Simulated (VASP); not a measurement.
# Ti3InC (P4/mmm) in VASP: further runs

Ti3InC is run at these levels: PBEsol; tasks: single point.

Everything below comes from runs of VASP 6.6.1. Logs are shortened: lines on timing, memory, paths and dates and some standing lists are left out, and cuts for length are marked.

### 1 The cell of the first run

Symmetry: P4/mmm, No. 123, tetragonal system. Conventional cell: a = 4.004 Å, b = 4.004 Å, c = 4.803 Å, α = 90.00°, β = 90.00°, γ = 90.00°. Within 3.2 Å of Ti (site symmetry 4/mmm) lie 2 C at 2.40 Å and 4 In at 2.83 Å and 8 Ti at 3.13 Å. Within 2.7 Å of Ti (site symmetry mmm) lie 2 C at 2.00 Å. Within 3.8 Å of In (site symmetry 4/mmm) lie 12 Ti at 2.83 to 3.13 Å and 8 C at 3.71 Å. Within 2.7 Å of C (site symmetry 4/mmm) lie 6 Ti at 2.00 to 2.40 Å.

### 2 Single point, PBEsol (15.40 Å³/atom)

File INCAR:

```
SYSTEM = Ti3InC
ALGO = Normal ; EDIFF = 1E-6
ENCUT = 520 ; GGA = PS
ISIF = 2 ; ISMEAR = 0
LASPH = .TRUE. ; LCHARG = .TRUE.
LELF = .TRUE. ; LREAL = .FALSE.
LVHAR = .TRUE. ; LWAVE = .FALSE.
NBANDS = 34 ; NELM = 100
PREC = Accurate ; SIGMA = 0.15
```

File KPOINTS:

```
k-points
0
G
  10 10 10
  0 0 0
```

File POSCAR:

```
Ti3InC
1.0
    4.0037408042      0.0000000000      0.0000000000
    0.0000000000      4.0037408042      0.0000000000
    0.0000000000      0.0000000000      4.8028874687
Ti In C
3 1 1
Direct
    0.5000000000      0.5000000000      0.0000000000
    0.5000000000      0.0000000000      0.5000000000
    0.0000000000      0.5000000000      0.5000000000
    0.0000000000      0.0000000000      0.0000000000
    0.5000000000      0.5000000000      0.5000000000
```

Potentials or basis: VASP PAW PBE potentials, release 64 (Ti_sv, In_d, C).

The run is started by

```bash
$ cat potpaw_PBE.64/Ti_sv/POTCAR potpaw_PBE.64/In_d/POTCAR potpaw_PBE.64/C/POTCAR > POTCAR
$ mpirun -np 1 vasp_std > vasp.out
```

OUTCAR:

```text
SYSTEM = Ti3InC
   EDIFF = 1E-6
   ENCUT = 520
   GGA = PS
   ISIF = 2
   ISMEAR = 0
   LASPH = .TRUE.
   LREAL = .FALSE.
   NELM = 100
   PREC = Accurate

 ion  position               nearest neighbor table
   1  0.500  0.500  0.000-   5 2.40   5 2.40   4 2.83   4 2.83   4 2.83   4 2.83
   2  0.500  0.000  0.500-   5 2.00   5 2.00   3 2.83   3 2.83   3 2.83   3 2.83   4 3.13   4 3.13
                             4 3.13   4 3.13
   3  0.000  0.500  0.500-   5 2.00   5 2.00   2 2.83   2 2.83   2 2.83   2 2.83   4 3.13   4 3.13
                             4 3.13   4 3.13
   4  0.000  0.000  0.000-   1 2.83   1 2.83   1 2.83   1 2.83   3 3.13   2 3.13   3 3.13   3 3.13
                             3 3.13   2 3.13   2 3.13   2 3.13
   5  0.500  0.500  0.500-   2 2.00   3 2.00   2 2.00   3 2.00   1 2.40   1 2.40

  LATTYP: Found a simple tetragonal cell.
 ALAT       =     4.0037408042
 C/A-ratio  =     1.1996000000

  Lattice vectors:

 A1 = (   4.0037408042,   0.0000000000,   0.0000000000)
 A2 = (   0.0000000000,   4.0037408042,   0.0000000000)
 A3 = (   0.0000000000,   0.0000000000,   4.8028874687)

Analysis of symmetry for initial positions (statically):
=====================================================================
 Subroutine PRICEL returns:
 Original cell was already a primitive cell.

 Routine SETGRP: Setting up the symmetry group for a
 simple tetragonal supercell.

 Subroutine GETGRP returns: Found 16 space group operations
 (whereof 16 operations were pure point group operations)
 out of a pool of 16 trial point group operations.

The static configuration has the point symmetry D_4h.

Analysis of symmetry for dynamics (positions and initial velocities):
=====================================================================
 Subroutine PRICEL returns:
 Original cell was already a primitive cell.

 Routine SETGRP: Setting up the symmetry group for a
 simple tetragonal supercell.

 Subroutine GETGRP returns: Found 16 space group operations
 (whereof 16 operations were pure point group operations)
 out of a pool of 16 trial point group operations.

The dynamic configuration has the point symmetry D_4h.

 Subroutine INISYM returns: Found 16 space group operations
 (whereof 16 operations are pure point group operations),
 and found     1 'primitive' translations

----------------------------------------------------------------------------------------

                                     Primitive cell

  volume of cell :      76.9900

  direct lattice vectors                    reciprocal lattice vectors
     4.003740804  0.000000000  0.000000000     0.249766418  0.000000000  0.000000000
     0.000000000  4.003740804  0.000000000     0.000000000  0.249766418  0.000000000
     0.000000000  0.000000000  4.802887469     0.000000000  0.000000000  0.208208085

  length of vectors
     4.003740804  4.003740804  4.802887469     0.249766418  0.249766418  0.208208085

  position of ions in fractional coordinates (direct lattice)
     0.500000000  0.500000000  0.000000000
     0.500000000  0.000000000  0.500000000
     0.000000000  0.500000000  0.500000000
     0.000000000  0.000000000  0.000000000
     0.500000000  0.500000000  0.500000000

  ion indices of the primitive-cell ions
   primitive index   ion index
                 1           1
                 2           2
                 3           3
                 4           4
                 5           5

----------------------------------------------------------------------------------------

 KPOINTS: k-points

Automatic generation of k-mesh.
 Grid dimensions read from file:
 generate k-points for:   10   10   10

 Generating k-lattice:

  Cartesian coordinates                     Fractional coordinates (reciprocal lattice)
     0.024976642  0.000000000  0.000000000     0.100000000  0.000000000  0.000000000
     0.000000000  0.024976642  0.000000000     0.000000000  0.100000000  0.000000000
     0.000000000  0.000000000  0.020820808     0.000000000  0.000000000  0.100000000

  Length of vectors
     0.024976642  0.024976642  0.020820808

  Shift w.r.t. Gamma in fractional coordinates (k-lattice)
     0.000000000  0.000000000  0.000000000

 Subroutine IBZKPT returns following result:
 ===========================================

 Found    126 irreducible k-points:

 Following reciprocal coordinates:
            Coordinates               Weight
  0.000000  0.000000  0.000000      1.000000
  0.100000  0.000000  0.000000      4.000000
  0.200000  0.000000  0.000000      4.000000
  0.300000  0.000000  0.000000      4.000000
  0.400000  0.000000  0.000000      4.000000
  0.500000  0.000000  0.000000      2.000000
[... 16 lines left out ...]
  0.100000  0.000000  0.100000      8.000000
  0.200000  0.000000  0.100000      8.000000
 [... further k-points ...]
   k-points           NKPTS =    126   k-points in BZ     NKDIM =    126   number of bands    NBANDS=     34
   number of dos      NEDOS =    301   number of ions     NIONS =      5
   total plane-waves  NPLWV =  32400
   dimension x,y,z NGX =    30 NGY =   30 NGZ =   36
   dimension x,y,z NGXF=    60 NGYF=   60 NGZF=   72
   ions per type =               3   1   1
   NGX,Y,Z   is equivalent  to a cutoff of  12.46, 12.46, 12.46 a.u.
   NGXF,Y,Z  is equivalent  to a cutoff of  24.91, 24.91, 24.92 a.u.
 SYSTEM =  Ti3InC
   PREC   = accura    normal or accurate (medium, high low for compatibility)
   ISTART =      0    job   : 0-new  1-cont  2-samecut
   ICHARG =      2    charge: 1-file 2-atom 10-const
   ISPIN  =      1    spin polarized calculation?
   LNONCOLLINEAR =      F non collinear calculations
   LSORBIT =      F    spin-orbit coupling
   LASPH  =      T    aspherical Exc in radial PAW
   ENCUT  =  520.0 eV  38.22 Ry    6.18 a.u.   7.44  7.44  8.93*2*pi/ulx,y,z
   NELM   =    100;   NELMIN=  2; NELMDL= -5     # of ELM steps
   EDIFF  = 0.1E-05   stopping-criterion for ELM
   LREAL  =      F    real-space projection
   EDIFFG = 0.1E-04   stopping-criterion for IOM
   NSW    =      0    number of steps for IOM
   IBRION =     -1    ionic relax: 0-MD 1-quasi-New 2-CG
   NFREE  =      0    steps in history (QN), initial steepest desc. (CG)
   ISIF   =      2    stress and relaxation
   ISYM   =      2    0-nonsym 1-usesym 2-fastsym
   POTIM  = 0.5000    time-step for ionic-motion
   TEBEG  =    0.0;   TEEND  =   0.0 temperature during run
   PSTRESS=    0.0 pullay stress
   NELECT =      53.0000    total number of electrons
   NUPDOWN=      -1.0000    fix difference up-down
   EMIN   =  10.00;   EMAX   =-10.00  energy-range for DOS
   EFERMI =   0.00;   METHOD = LEGACY
   ISMEAR =     0;   SIGMA  =   0.15  broadening in eV -4-tet -1-fermi 0-gaus
   EFERMI_NEDOS =   21; number of points for ismear=-14 and -15
   IALGO  =     38    algorithm
   IMIX   =      4    mixing-type and parameters
     AMIX     =   0.40;   BMIX     =  1.00
     AMIX_MAG =   1.60;   BMIX_MAG =  1.00
  volume/ion in A,a.u.               =      15.40       103.91
  Fermi-wavevector in a.u.,A,eV,Ry     =   1.445513  2.731624 28.429482  2.089508
  Thomas-Fermi vector in A             =   2.563686
   LORBIT       =      0    0 simple, 1 ext, 2 COOP (PROOUT), +10 PAW based schemes
   GGA     = PS    functional components
   LHFCALC =     F    Hartree Fock is set to
   AEXX    =    0.0000 exact exchange contribution
   IVDW    =     0    specifies the selected vdW correction
   LEPSILON=     F    determine dielectric tensor
   LRPA    =     F    only Hartree local field effects (RPA)
 non-spin polarized calculation
 Gauss-broadening in eV      SIGMA  =   0.15
  energy-cutoff  :      520.00
  volume of cell :       76.99
 maximum number of plane-waves:      2130
 NGX is ok and might be reduce to    30
   NGX = 15   NGY = 15   NGZ = 17

 number of electron      52.9999997 magnetization

 Free energy of the ion-electron system (eV)
  ---------------------------------------------------
  ext. energy  EPLUGINS =         0.00000000
  ---------------------------------------------------
  free energy    TOTEN  =       -39.72119328 eV

  energy without entropy =      -39.66067708  energy(sigma->0) =      -39.69093518

 E-fermi :   8.8016     XC(G=0): -11.8258

 val. band max:        8.7958435263   @ k =   0.5000   0.3000   0.4000
 cond. band min:       8.8019614569   @ k =   0.5000   0.2000   0.3000
 fundamental gap:      0.0061179305
 Fermi energy:         8.8016275006

 k-point     1 :       0.0000    0.0000    0.0000
  band No.  band energies     occupation
      1     -47.9544      2.00000
      2     -47.6670      2.00000
      3     -47.5474      2.00000
      4     -24.3681      2.00000
      5     -24.3681      2.00000
      6     -24.3437      2.00000
[... 26 lines left out ...]
     33      11.3921      0.00000
     34      11.7817      0.00000

 k-point     2 :       0.1000    0.0000    0.0000
  band No.  band energies     occupation
      1     -47.9542      2.00000
      2     -47.6642      2.00000
      3     -47.5503      2.00000
      4     -24.3658      2.00000
      5     -24.3657      2.00000
      6     -24.3403      2.00000
[... 26 lines left out ...]
     33      11.1429      0.00000
     34      11.7374      0.00000

 k-point     3 :       0.2000    0.0000    0.0000
  band No.  band energies     occupation
      1     -47.9537      2.00000
      2     -47.6558      2.00000
      3     -47.5590      2.00000
      4     -24.3603      2.00000
      5     -24.3603      2.00000
      6     -24.3311      2.00000
[... 26 lines left out ...]
     33      11.5551      0.00000
     34      11.7849      0.00000
[... 704 lines left out ...]
 k-point    23 :       0.1000    0.0000    0.1000
  band No.  band energies     occupation
      1     -47.9540      2.00000
      2     -47.6644      2.00000
      3     -47.5503      2.00000
      4     -24.3647      2.00000
      5     -24.3633      2.00000
      6     -24.3341      2.00000
[... 26 lines left out ...]
     33      11.5281      0.00000
     34      11.6479      0.00000

 k-point    24 :       0.2000    0.0000    0.1000
  band No.  band energies     occupation
      1     -47.9535      2.00000
      2     -47.6560      2.00000
      3     -47.5590      2.00000
      4     -24.3619      2.00000
      5     -24.3582      2.00000
      6     -24.3251      2.00000
[... 26 lines left out ...]
     33      11.4655      0.00000
     34      11.7851      0.00000

 [... further k-points ...]
[... 5 lines left out ...]
  --------------------------------------------------------------------------------------
  -------------------------------------------------------------------------------------
  Total        5.5499187      5.5499187    -11.0152185      0.0000000     -0.0000000      0.0000000
  in kB      115.4949207    115.4949207   -229.2289054      0.0000000     -0.0000000      0.0000000
  external PRESSURE =       0.5869787 kB  Pullay stress =       0.0000000 kB

 VOLUME and BASIS-vectors are now :
 -----------------------------------------------------------------------------
  energy-cutoff  :      520.00
  volume of cell :       76.99
      direct lattice vectors                 reciprocal lattice vectors
     4.003740804  0.000000000  0.000000000     0.249766418  0.000000000  0.000000000
     0.000000000  4.003740804  0.000000000     0.000000000  0.249766418  0.000000000
     0.000000000  0.000000000  4.802887469     0.000000000  0.000000000  0.208208085

 POSITION                                       TOTAL-FORCE (eV/Angst)
 -----------------------------------------------------------------------------------
      2.00187      2.00187      0.00000         0.000000      0.000000      0.000000
      2.00187      0.00000      2.40144         0.000000      0.000000      0.000000
      0.00000      2.00187      2.40144         0.000000      0.000000      0.000000
      0.00000      0.00000      0.00000         0.000000      0.000000      0.000000
      2.00187      2.00187      2.40144         0.000000      0.000000      0.000000
 -----------------------------------------------------------------------------------
    total drift:                                0.000000      0.000000     -0.000000

  FREE ENERGIE OF THE ION-ELECTRON SYSTEM (eV)
  ---------------------------------------------------
  free  energy   TOTEN  =       -39.7211932779 eV

  energy  without entropy=      -39.6606770848  energy(sigma->0) =      -39.69093518
```

It took 4.1 min on 1 thread of Intel Xeon Platinum 8488C (Sapphire Rapids), shared host; peak memory 0.39 GiB.

Results:

```
Free energy            : -39.7212 eV
Pressure               : 0.1 GPa
Band gap on the k mesh : zero (an odd number of electrons rules out a gap without spin polarisation)
```

Levels at points of the mesh, in eV from the Fermi level:
| k point | band 25 | band 26 | band 27 | band 28 | band 29 | band 30 |
| --- | --- | --- | --- | --- | --- | --- |
| (0.00, 0.00, 0.00) | -0.99 | -0.99 | -0.89 | 1.29 | 1.31 | 1.86 |
| (0.50, 0.00, 0.00) | -0.98 | -0.56 | -0.13 | 1.03 | 1.14 | 1.20 |
| (0.50, 0.50, 0.00) | -1.78 | 0.13 | 0.13 | 0.67 | 0.67 | 1.49 |
| (0.00, 0.00, 0.50) | -0.91 | -0.91 | -0.20 | -0.18 | 1.15 | 1.71 |
| (0.50, 0.00, 0.50) | -1.06 | -0.07 | 0.45 | 0.68 | 0.81 | 1.10 |
| (0.50, 0.50, 0.50) | -1.08 | -0.31 | -0.31 | 0.65 | 0.65 | 1.16 |

Caveat: the stress differs along the axes, from -23 to 12 GPa; the PAW data sets were made with another functional, which shifts forces and pressure a little; spin-orbit coupling is left out, which moves the levels of the heavy elements.

(Continued in part 2 of 3.)
